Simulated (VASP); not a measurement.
# AlAs: NMR shieldings

Aim: NMR shielding tensors and field gradients of AlAs. The cell is of the zinc-blende type, one of the forms listed for this formula. The start is a cell from a database of measured crystal structures.

Main program and level: VASP 6.6.1; LDA; plane waves and PAW (As, Al), in the first sound run; inputs show where later runs differ.

### 1. The structure

Symmetry: F-43m, No. 216, cubic system. The conventional cell has a = 5.661 Å, b = 5.661 Å, c = 5.661 Å, α = 90.00°, β = 90.00°, γ = 90.00°. Nearest to As lie 4 Al at 2.45 Å. Nearest to Al lie 4 As at 2.45 Å. Farther neighbours are not listed.

As a file:

```
As Al
1.0
     0.00000    2.83040    2.83040
     2.83040    0.00000    2.83040
     2.83040    2.83040    0.00000
As Al
1 1
Direct
  0.75000 0.75000 0.75000
  0.00000 0.00000 0.00000
```

### 2. Ground state

A ground-state run shows first whether the cell has a gap, which the response steps need; its size sets how fine their mesh has to be.

The input, INCAR:

```
SYSTEM = AlAs
PREC = Accurate
ENCUT = 400
EDIFF = 1E-07
NELM = 100
ISMEAR = 0
SIGMA = 0.01
LREAL = .FALSE.
ALGO = Normal
GGA = CA
NBANDS = 10
LORBIT = 11
LWAVE = .FALSE.
LCHARG = .FALSE.
KPAR = 2
```

The input, POSCAR:

```
AlAs
1.0
    0.0000000000      2.8304000000      2.8304000000
    2.8304000000      0.0000000000      2.8304000000
    2.8304000000      2.8304000000      0.0000000000
As Al
1 1
Direct
    0.7500000000      0.7500000000      0.7500000000
    0.0000000000      0.0000000000      0.0000000000
```

The input, KPOINTS:

```
Automatic mesh
0
Gamma
7 7 7
0 0 0
```

Potentials, in the order of the species: As and Al (PBE family, release 64).

Run with:

```sh
$ mpirun -np 2 vasp_std
```

The log of the run:

```text
[banner, memory and clock lines left out]
running    2 mpi-ranks, on    1 nodes
 distrk:  each k-point on    1 cores,    2 groups
 distr:  one band on    1 cores,    1 groups

 POSCAR found type information on POSCAR AsAl
 POSCAR found :  2 types and       2 ions
|                                                                             |
|               ----> ADVICE to this user running VASP <----                  |
|                                                                             |
|     You enforced a specific xc type in the INCAR file but a different       |
|     [... a line on the potential file left out ...]
|     I HOPE YOU KNOW WHAT YOU ARE DOING!                                     |
|                                                                             |

 LDA part: xc-table for (Slater(with rela. corr.)+CA(PZ))
 , standard interpolation
 POSCAR, INCAR and KPOINTS ok, starting setup
 FFT: planning ... GRIDC
 FFT: planning ... GRID_SOFT
 FFT: planning ... GRID
 WAVECAR not read
 entering main loop
       N       E                     dE             d eps       ncg     rms          rms(c)
DAV:   1     0.920886485328E+01    0.92089E+01   -0.25625E+03   416   0.473E+02
DAV:   2    -0.101363687412E+02   -0.19345E+02   -0.17957E+02   574   0.833E+01
DAV:   3    -0.108331520144E+02   -0.69678E+00   -0.69605E+00   470   0.155E+01
DAV:   4    -0.108379006766E+02   -0.47487E-02   -0.47484E-02   484   0.157E+00
DAV:   5    -0.108379728644E+02   -0.72188E-04   -0.72187E-04   472   0.184E-01    0.316E+00
DAV:   6    -0.105671604700E+02    0.27081E+00   -0.45964E-01   446   0.261E+00    0.178E+00
DAV:   7    -0.105087432609E+02    0.58417E-01   -0.19849E-01   470   0.182E+00    0.659E-01
DAV:   8    -0.105051867893E+02    0.35565E-02   -0.13535E-02   424   0.573E-01    0.801E-02
DAV:   9    -0.105051485044E+02    0.38285E-04   -0.72257E-04   444   0.146E-01    0.396E-02
DAV:  10    -0.105051613805E+02   -0.12876E-04   -0.33818E-05   446   0.326E-02    0.103E-02
DAV:  11    -0.105051626519E+02   -0.12714E-05   -0.30571E-06   494   0.947E-03    0.574E-03
DAV:  12    -0.105051623340E+02    0.31789E-06   -0.14140E-06   428   0.485E-03    0.987E-04
DAV:  13    -0.105051623381E+02   -0.40849E-08   -0.40155E-08   232   0.137E-03
   1 F= -.10505162E+02 E0= -.10505162E+02  d E =-.126666E-45
```

It took 2 s on 2 MPI ranks of AMD EPYC 9R45, shared host; peak memory 0.21 GiB; 3.2 s of CPU time.

Lines that name or quote the potential files are left out of all logs, and their timing lines are given in words.

From OUTCAR (step 2):

```text
ion  position               nearest neighbor table
   1  0.750  0.750  0.750-   2 2.45   2 2.45   2 2.45   2 2.45
   2  0.000  0.000  0.000-   1 2.45   1 2.45   1 2.45   1 2.45

  LATTYP: Found a face centered cubic cell.
 ALAT       =     5.6608000000

 Subroutine GETGRP returns: Found 24 space group operations
 (whereof 24 operations were pure point group operations)

The static configuration has the point symmetry T_d .

 Found     20 irreducible k-points:

   k-points           NKPTS =     20   k-points in BZ     NKDIM =     20   number of bands    NBANDS=     10

   dimension x,y,z NGX =    28 NGY =   28 NGZ =   28
   dimension x,y,z NGXF=    56 NGYF=   56 NGZF=   56

   ENCUT  =  400.0 eV  29.40 Ry    5.42 a.u.   6.53  6.53  6.53*2*pi/ulx,y,z

   NELECT =       8.0000    total number of electrons

 k-points in reciprocal lattice and weights: Automatic mesh
   0.00000000  0.00000000  0.00000000       0.003
   0.14285714  0.00000000  0.00000000       0.023
   0.28571429  0.00000000  0.00000000       0.023
   0.42857143  0.00000000  0.00000000       0.023
   0.14285714  0.14285714  0.00000000       0.017
   0.28571429  0.14285714  0.00000000       0.070
   0.42857143  0.14285714  0.00000000       0.070
  -0.42857143  0.14285714  0.00000000       0.070
  -0.28571429  0.14285714  0.00000000       0.070
[...]
-0.42857143  0.42857143  0.14285714       0.070
  -0.28571429  0.42857143  0.14285714       0.070

 average (electrostatic) potential at core
       1 -49.3121       2 -75.7068

 E-fermi :   3.7683

 k-point     1 :       0.0000    0.0000    0.0000
  band No.  band energies     occupation
      1      -8.2275      2.00000
      2       3.6704      2.00000
      3       3.6704      2.00000
      4       3.6704      2.00000
      5       5.5672      0.00000
      6       7.9170      0.00000
      7       7.9170      0.00000
      8       7.9170      0.00000
      9      12.2977      0.00000
    ...

 k-point     2 :       0.1429    0.0000    0.0000
  band No.  band energies     occupation
      1      -8.0289      2.00000
      2       1.9262      2.00000
      3       3.4661      2.00000
      4       3.4661      2.00000
      5       6.3810      0.00000
      6       8.2660      0.00000
      7       8.2660      0.00000
      8       8.4795      0.00000
      9      11.9844      0.00000
    ...

 k-point     3 :       0.2857    0.0000    0.0000
  band No.  band energies     occupation
      1      -7.4951      2.00000
      2      -0.2536      2.00000
      3       3.1041      2.00000
      4       3.1041      2.00000
      5       6.0631      0.00000
      6       8.5400      0.00000
      7       8.5400      0.00000
      8      10.5184      0.00000
      9      12.1983      0.00000
    ...

  Total       -0.1771316     -0.1771316     -0.1771316     -0.0000000      0.0000000     -0.0000000
  in kB       -6.2579668     -6.2579668     -6.2579668     -0.0000000      0.0000000     -0.0000000
  external PRESSURE =      -6.2579668 kB  Pullay stress =       0.0000000 kB

  energy-cutoff  :      400.00
  volume of cell :       45.35
      direct lattice vectors                 reciprocal lattice vectors
     0.000000000  2.830400000  2.830400000    -0.176653477  0.176653477  0.176653477
     2.830400000  0.000000000  2.830400000     0.176653477 -0.176653477  0.176653477
     2.830400000  2.830400000  0.000000000     0.176653477  0.176653477 -0.176653477

 POSITION                                       TOTAL-FORCE (eV/Angst)
 -----------------------------------------------------------------------------------
      4.24560      4.24560      4.24560         0.000000      0.000000      0.000000
      0.00000      0.00000      0.00000        -0.000000     -0.000000     -0.000000
 -----------------------------------------------------------------------------------
    total drift:                               -0.000000     -0.000000     -0.000000

  FREE ENERGIE OF THE ION-ELECTRON SYSTEM (eV)
  ---------------------------------------------------
  free  energy   TOTEN  =       -10.5051623381 eV

  energy  without entropy=      -10.5051623381  energy(sigma->0) =      -10.50516234

 total charge
# of ion       s       p       d       tot
------------------------------------------
    1        1.204   1.688   0.024   2.917
    2        0.399   0.369   0.000   0.768
--------------------------------------------------
tot          1.603   2.058   0.024   3.685

[... 3 further parts left out ...]
```

The gap is read on the k-mesh alone, so it is an upper bound where the band edges lie off the mesh. The PAW data sets were made with PBE, though LDA sets exist; this is a small mismatch.

Numbers from this step:

```
free energy (TOTEN)            : -10.51 eV
Fermi energy                   : 3.768 eV
pressure                       : -0.6258 GPa
gap on the k-mesh              : 1.443 eV
least direct gap on the k-mesh : 1.897 eV
```

The cell has a gap of 1.44 eV on this mesh. Spin-orbit coupling is left out, which can shift or reorder these edges.

(Part 1 of 2 ends here.)

[Lines on the potential files, build, host, timing and source positions are cut from VASP's logs without a mark.]

[Logs are printed without paths, hosts, clocks, repeated set-up lines and the standing remarks that a program may print on its own settings, such as how far it seeks lower states.]

[Hosts, paths, dates, database ids (printed as entryN), source tags and the programs' standing remarks are cut or masked in the printed files.]
